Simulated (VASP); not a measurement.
# Tl4C in VASP: notebook

The runs below take Tl4C through single point, relaxation of the atoms, with PBEsol.

Everything below comes from runs of VASP 6.6.1. Logs are shortened: lines on timing, memory, paths and dates and some standing lists are left out, and cuts for length are marked.

## 1. The cell of the first run

The cell holds a slab with vacuum, 5 atoms: a = 3.502 Å, b = 3.502 Å, c = 27.091 Å, α = 90.00°, β = 90.00°, γ = 120.00°.

## 2. Single point, PBEsol

Input file INCAR:

```
SYSTEM = Tl4C
  PREC = Accurate
  ENCUT = 520
  EDIFF = 1E-6
  ISMEAR = 0
  SIGMA = 0.1
  LREAL = .False.
  LASPH = .True.
  NELM = 80
  ALGO = Normal
  ISIF = 2
  LWAVE = .False.
  LCHARG = .False.
  LDIPOL = .True.
  IDIPOL = 3
  DIPOL = 0.5 0.5 0.514
  GGA = PS
  NBANDS = 36
```

Input file KPOINTS:

```
regular mesh
0
Gamma
  9 9 1
  0 0 0
```

Input file POSCAR:

```
Tl4C
1.0
    3.5018736786      0.0000000000      0.0000000000
   -1.7509368393      3.0327115666      0.0000000000
    0.0000000000      0.0000000000     27.0910024653
Tl C
4 1
Direct
    0.6666666667      0.3333333333      0.3137573078
    0.3333333333      0.6666666666      0.4133106863
    0.6666666667      0.3333333333      0.5090112278
    0.3333333333      0.6666666666      0.6073192158
    0.3333333333      1.1666666666      0.7249031381
```

Potentials or basis: VASP PAW PBE potentials, release 64 (Tl_d, C).

The run is started by

```bash
cat potpaw_PBE.64/Tl_d/POTCAR potpaw_PBE.64/C/POTCAR > POTCAR
mpirun -np 1 vasp_std > vasp.out
```

OUTCAR:

```text
SYSTEM = Tl4C
   PREC = Accurate
   ENCUT = 520
   EDIFF = 1E-6
   ISMEAR = 0
   LREAL = .False.
   LASPH = .True.
   NELM = 80
   ISIF = 2
   GGA = PS

 ion  position               nearest neighbor table
   1  0.667  0.333  0.314-   2 3.37   2 3.37   2 3.37
   2  0.333  0.667  0.413-   3 3.29   3 3.29   3 3.29   1 3.37   1 3.37   1 3.37
   3  0.667  0.333  0.509-   2 3.29   2 3.29   2 3.29   4 3.34   4 3.34   4 3.34
   4  0.333  0.667  0.607-   3 3.34   3 3.34   3 3.34
   5  0.333  0.167  0.725-

  LATTYP: Found a hexagonal cell.
 ALAT       =     3.5018736786
 C/A-ratio  =     7.7361449760

  Lattice vectors:

 A1 = (   3.5018736786,   0.0000000000,   0.0000000000)
 A2 = (  -1.7509368393,   3.0327115666,   0.0000000000)
 A3 = (   0.0000000000,   0.0000000000,  27.0910024653)

Analysis of symmetry for initial positions (statically):
=====================================================================
 Subroutine PRICEL returns:
 Original cell was already a primitive cell.

 Routine SETGRP: Setting up the symmetry group for a
 hexagonal supercell.

 Subroutine GETGRP returns: Found  2 space group operations
 (whereof  2 operations were pure point group operations)
 out of a pool of 24 trial point group operations.

The static configuration has the point symmetry C_1h.

Analysis of symmetry for dynamics (positions and initial velocities):
=====================================================================
 Subroutine PRICEL returns:
 Original cell was already a primitive cell.

 Routine SETGRP: Setting up the symmetry group for a
 hexagonal supercell.

 Subroutine GETGRP returns: Found  2 space group operations
 (whereof  2 operations were pure point group operations)
 out of a pool of 24 trial point group operations.

The dynamic configuration has the point symmetry C_1h.

 Subroutine INISYM returns: Found  2 space group operations
 (whereof  2 operations are pure point group operations),
 and found     1 'primitive' translations

----------------------------------------------------------------------------------------

                                     Primitive cell

  volume of cell :     287.7111

  direct lattice vectors                    reciprocal lattice vectors
     3.501873679  0.000000000  0.000000000     0.285561414  0.164868959  0.000000000
    -1.750936839  3.032711567  0.000000000     0.000000000  0.329737919  0.000000000
     0.000000000  0.000000000 27.091002465     0.000000000  0.000000000  0.036912624

  length of vectors
     3.501873679  3.501873679 27.091002465     0.329737919  0.329737919  0.036912624

  position of ions in fractional coordinates (direct lattice)
     0.666666667  0.333333333  0.313757308
     0.333333333  0.666666667  0.413310686
     0.666666667  0.333333333  0.509011228
     0.333333333  0.666666667  0.607319216
     0.333333333  0.166666667  0.724903138

  ion indices of the primitive-cell ions
   primitive index   ion index
                 1           1
                 2           2
                 3           3
                 4           4
                 5           5

----------------------------------------------------------------------------------------

 KPOINTS: regular mesh

Automatic generation of k-mesh.
 Grid dimensions read from file:
 generate k-points for:    9    9    1

 Generating k-lattice:

  Cartesian coordinates                     Fractional coordinates (reciprocal lattice)
     0.031729046  0.018318773  0.000000000     0.111111111  0.000000000  0.000000000
     0.000000000  0.036637547  0.000000000     0.000000000  0.111111111  0.000000000
     0.000000000  0.000000000  0.036912624     0.000000000  0.000000000  1.000000000

  Length of vectors
     0.036637547  0.036637547  0.036912624

  Shift w.r.t. Gamma in fractional coordinates (k-lattice)
     0.000000000  0.000000000  0.000000000

 Subroutine IBZKPT returns following result:
 ===========================================

 Found     25 irreducible k-points:

 Following reciprocal coordinates:
            Coordinates               Weight
  0.000000  0.000000  0.000000      1.000000
  0.111111  0.000000  0.000000      2.000000
  0.000000  0.111111  0.000000      4.000000
  0.222222  0.000000  0.000000      2.000000
  0.000000  0.222222  0.000000      4.000000
  0.333333  0.000000  0.000000      2.000000
[... 16 lines left out ...]
 -0.222222 -0.444444  0.000000      4.000000
  0.444444  0.333333  0.000000      4.000000
   k-points           NKPTS =     25   k-points in BZ     NKDIM =     25   number of bands    NBANDS=     36
   number of dos      NEDOS =    301   number of ions     NIONS =      5
   total plane-waves  NPLWV = 164640
   dimension x,y,z NGX =    28 NGY =   28 NGZ =  210
   dimension x,y,z NGXF=    56 NGYF=   56 NGZF=  420
   ions per type =               4   1
   NGX,Y,Z   is equivalent  to a cutoff of  13.29, 13.29, 12.89 a.u.
   NGXF,Y,Z  is equivalent  to a cutoff of  26.59, 26.59, 25.77 a.u.
 SYSTEM =  Tl4C
   PREC   = accura    normal or accurate (medium, high low for compatibility)
   ISTART =      0    job   : 0-new  1-cont  2-samecut
   ICHARG =      2    charge: 1-file 2-atom 10-const
   ISPIN  =      1    spin polarized calculation?
   LNONCOLLINEAR =      F non collinear calculations
   LSORBIT =      F    spin-orbit coupling
   LASPH  =      T    aspherical Exc in radial PAW
   ENCUT  =  520.0 eV  38.22 Ry    6.18 a.u.   6.51  6.51 50.37*2*pi/ulx,y,z
   NELM   =     80;   NELMIN=  2; NELMDL= -5     # of ELM steps
   EDIFF  = 0.1E-05   stopping-criterion for ELM
   LREAL  =      F    real-space projection
   EDIFFG = 0.1E-04   stopping-criterion for IOM
   NSW    =      0    number of steps for IOM
   IBRION =     -1    ionic relax: 0-MD 1-quasi-New 2-CG
   NFREE  =      0    steps in history (QN), initial steepest desc. (CG)
   ISIF   =      2    stress and relaxation
   ISYM   =      2    0-nonsym 1-usesym 2-fastsym
   POTIM  = 0.5000    time-step for ionic-motion
   TEBEG  =    0.0;   TEEND  =   0.0 temperature during run
   PSTRESS=    0.0 pullay stress
   NELECT =      56.0000    total number of electrons
   NUPDOWN=      -1.0000    fix difference up-down
   EMIN   =  10.00;   EMAX   =-10.00  energy-range for DOS
   EFERMI =   0.00;   METHOD = LEGACY
   ISMEAR =     0;   SIGMA  =   0.10  broadening in eV -4-tet -1-fermi 0-gaus
   EFERMI_NEDOS =   21; number of points for ismear=-14 and -15
   IALGO  =     38    algorithm
   IMIX   =      4    mixing-type and parameters
     AMIX     =   0.40;   BMIX     =  1.00
     AMIX_MAG =   1.60;   BMIX_MAG =  1.00
  volume/ion in A,a.u.               =      57.54       388.31
  Fermi-wavevector in a.u.,A,eV,Ry     =   0.948750  1.792878 12.246975  0.900127
  Thomas-Fermi vector in A             =   2.076968
   LORBIT       =      0    0 simple, 1 ext, 2 COOP (PROOUT), +10 PAW based schemes
   GGA     = PS    functional components
   LHFCALC =     F    Hartree Fock is set to
   AEXX    =    0.0000 exact exchange contribution
   IVDW    =     0    specifies the selected vdW correction
   LEPSILON=     F    determine dielectric tensor
   LRPA    =     F    only Hartree local field effects (RPA)
 non-spin polarized calculation
 Gauss-broadening in eV      SIGMA  =   0.10
  energy-cutoff  :      520.00
  volume of cell :      287.71
 maximum number of plane-waves:      7817
 NGX is ok and might be reduce to    28
   NGX = 13   NGY = 13   NGZ =101

 number of electron      55.9999994 magnetization

 dipolmoment           0.000000      0.000000      0.139175 electrons x Angstroem

 Free energy of the ion-electron system (eV)
  ---------------------------------------------------
  ext. energy  EPLUGINS =         0.00000000
  ---------------------------------------------------
  free energy    TOTEN  =       -11.88898159 eV

  energy without entropy =      -11.85812809  energy(sigma->0) =      -11.87355484

 E-fermi :  -0.1174     XC(G=0):  -5.3278

 val. band max:       -0.1235255600   @ k =   0.2222   0.0000   0.0000
 cond. band min:      -0.1081478221   @ k =   0.0000   0.3333   0.0000
 fundamental gap:      0.0153777379
 Fermi energy:        -0.1173795988

 k-point     1 :       0.0000    0.0000    0.0000
  band No.  band energies     occupation
      1     -11.9195      2.00000
      2     -11.8028      2.00000
      3     -11.7402      2.00000
      4     -11.7386      2.00000
      5     -11.7285      2.00000
      6     -11.7276      2.00000
[... 28 lines left out ...]
     35       6.7221      0.00000
     36       7.4751      0.00000

 k-point     2 :       0.1111    0.0000    0.0000
  band No.  band energies     occupation
      1     -11.8935      2.00000
      2     -11.7961      2.00000
      3     -11.7404      2.00000
      4     -11.7335      2.00000
      5     -11.7090      2.00000
      6     -11.6969      2.00000
[... 28 lines left out ...]
     35       6.0090      0.00000
     36       6.3388      0.00000

 k-point     3 :       0.0000    0.1111    0.0000
  band No.  band energies     occupation
      1     -11.8939      2.00000
      2     -11.7962      2.00000
      3     -11.7407      2.00000
      4     -11.7330      2.00000
      5     -11.7101      2.00000
      6     -11.6971      2.00000
[... 28 lines left out ...]
     35       6.0264      0.00000
     36       6.3132      0.00000

 k-point     4 :       0.2222    0.0000    0.0000
  band No.  band energies     occupation
      1     -11.9120      2.00000
      2     -11.8440      2.00000
      3     -11.7795      2.00000
      4     -11.7216      2.00000
      5     -11.7129      2.00000
      6     -11.6927      2.00000
[... 28 lines left out ...]
     35       4.9838      0.00000
     36       5.2892      0.00000

 k-point     5 :       0.0000    0.2222    0.0000
  band No.  band energies     occupation
      1     -11.9130      2.00000
      2     -11.8441      2.00000
      3     -11.7800      2.00000
      4     -11.7211      2.00000
      5     -11.7135      2.00000
      6     -11.6938      2.00000
[... 655 lines left out ...]
 k-point    22 :       0.3333    0.2222    0.0000
  band No.  band energies     occupation
      1     -11.9475      2.00000
      2     -11.8861      2.00000
      3     -11.8503      2.00000
      4     -11.7942      2.00000
      5     -11.7230      2.00000
      6     -11.6738      2.00000
[... 28 lines left out ...]
     35       2.2152      0.00000
     36       2.7587      0.00000

 k-point    23 :      -0.2222   -0.4444    0.0000
  band No.  band energies     occupation
      1     -11.9472      2.00000
      2     -11.8855      2.00000
      3     -11.8505      2.00000
      4     -11.7950      2.00000
      5     -11.7234      2.00000
      6     -11.6740      2.00000
[... 28 lines left out ...]
     35       2.1967      0.00000
     36       2.7292      0.00000

 k-point    24 :       0.4444    0.3333    0.0000
  band No.  band energies     occupation
      1     -11.9472      2.00000
      2     -11.8857      2.00000
      3     -11.8506      2.00000
      4     -11.7953      2.00000
      5     -11.7234      2.00000
      6     -11.6730      2.00000
[... 28 lines left out ...]
     35       2.1856      0.00000
     36       2.7624      0.00000

 [... further k-points ...]

------------------------ aborting loop because EDIFF is reached ----------------------------------------

 vacuum level on the upper side and lower side of the slab       (xc-potential included)         1.051        -1.218

  FORCE on cell =-STRESS in cart. coord.  units (eV):
  Direction    XX          YY          ZZ          XY          YZ          ZX
  --------------------------------------------------------------------------------------
  -------------------------------------------------------------------------------------
  Total       -3.2210620     -3.1017174     -1.5751092     -0.1033555      0.0270695      0.0468858
  in kB      -17.9371323    -17.2725376     -8.7713124     -0.5755560      0.1507420      0.2610932
  external PRESSURE =     -14.6603274 kB  Pullay stress =       0.0000000 kB

 VOLUME and BASIS-vectors are now :
 -----------------------------------------------------------------------------
  energy-cutoff  :      520.00
  volume of cell :      287.71
      direct lattice vectors                 reciprocal lattice vectors
     3.501873679  0.000000000  0.000000000     0.285561414  0.164868959  0.000000000
    -1.750936839  3.032711567  0.000000000     0.000000000  0.329737919  0.000000000
     0.000000000  0.000000000 27.091002465     0.000000000  0.000000000  0.036912624

 POSITION                                       TOTAL-FORCE (eV/Angst)
 -----------------------------------------------------------------------------------
      1.75094      1.01090      8.50000        -0.006385     -0.003686      0.006745
     -0.00000      2.02181     11.19700        -0.001324     -0.000765     -0.096032
      1.75094      1.01090     13.78962         0.008939      0.005161     -0.059743
     -0.00000      2.02181     16.45289        -0.005311     -0.003066      0.814906
      0.87547      0.50545     19.63835         0.004081      0.002356     -0.665876
 -----------------------------------------------------------------------------------
    total drift:                                0.000035      0.000020     -0.000709

  FREE ENERGIE OF THE ION-ELECTRON SYSTEM (eV)
  ---------------------------------------------------
  free  energy   TOTEN  =       -11.8889815882 eV

  energy  without entropy=      -11.8581280887  energy(sigma->0) =      -11.87355484

 vacuum level on the upper side and lower side of the slab         5.948         3.578
```

It took 4.1 min on 1 thread of Intel Xeon 6975P-C (Granite Rapids), shared host; peak memory 0.53 GiB.

What came out:

- Free energy: -11.8890 eV
- Largest force: 0.815 eV/Å
- Band gap on the k mesh: zero (bands 28 and 29 overlap by 1.92 eV)

Forces in eV/Å, atoms in the order of the input:
```
Tl  -0.006 -0.004  0.007
Tl  -0.001 -0.001 -0.096
Tl   0.009  0.005 -0.060
Tl  -0.005 -0.003  0.815
C    0.004  0.002 -0.666
```

Levels at points of the mesh, in eV from the Fermi level:
```
           k point  band 25  band 26  band 27  band 28  band 29  band 30  band 31  band 32
(0.00, 0.00, 0.00)    -5.64    -1.93    -0.41     1.11     1.39     1.40     3.25     4.27
```

Caveat: the PAW data sets were made with another functional, which shifts forces and pressure a little; spin-orbit coupling is left out, which moves the levels of the heavy elements.

(Continued in part 2 of 2.)

The gap in the log of VASP goes by the Fermi energy; the results here count the filled bands.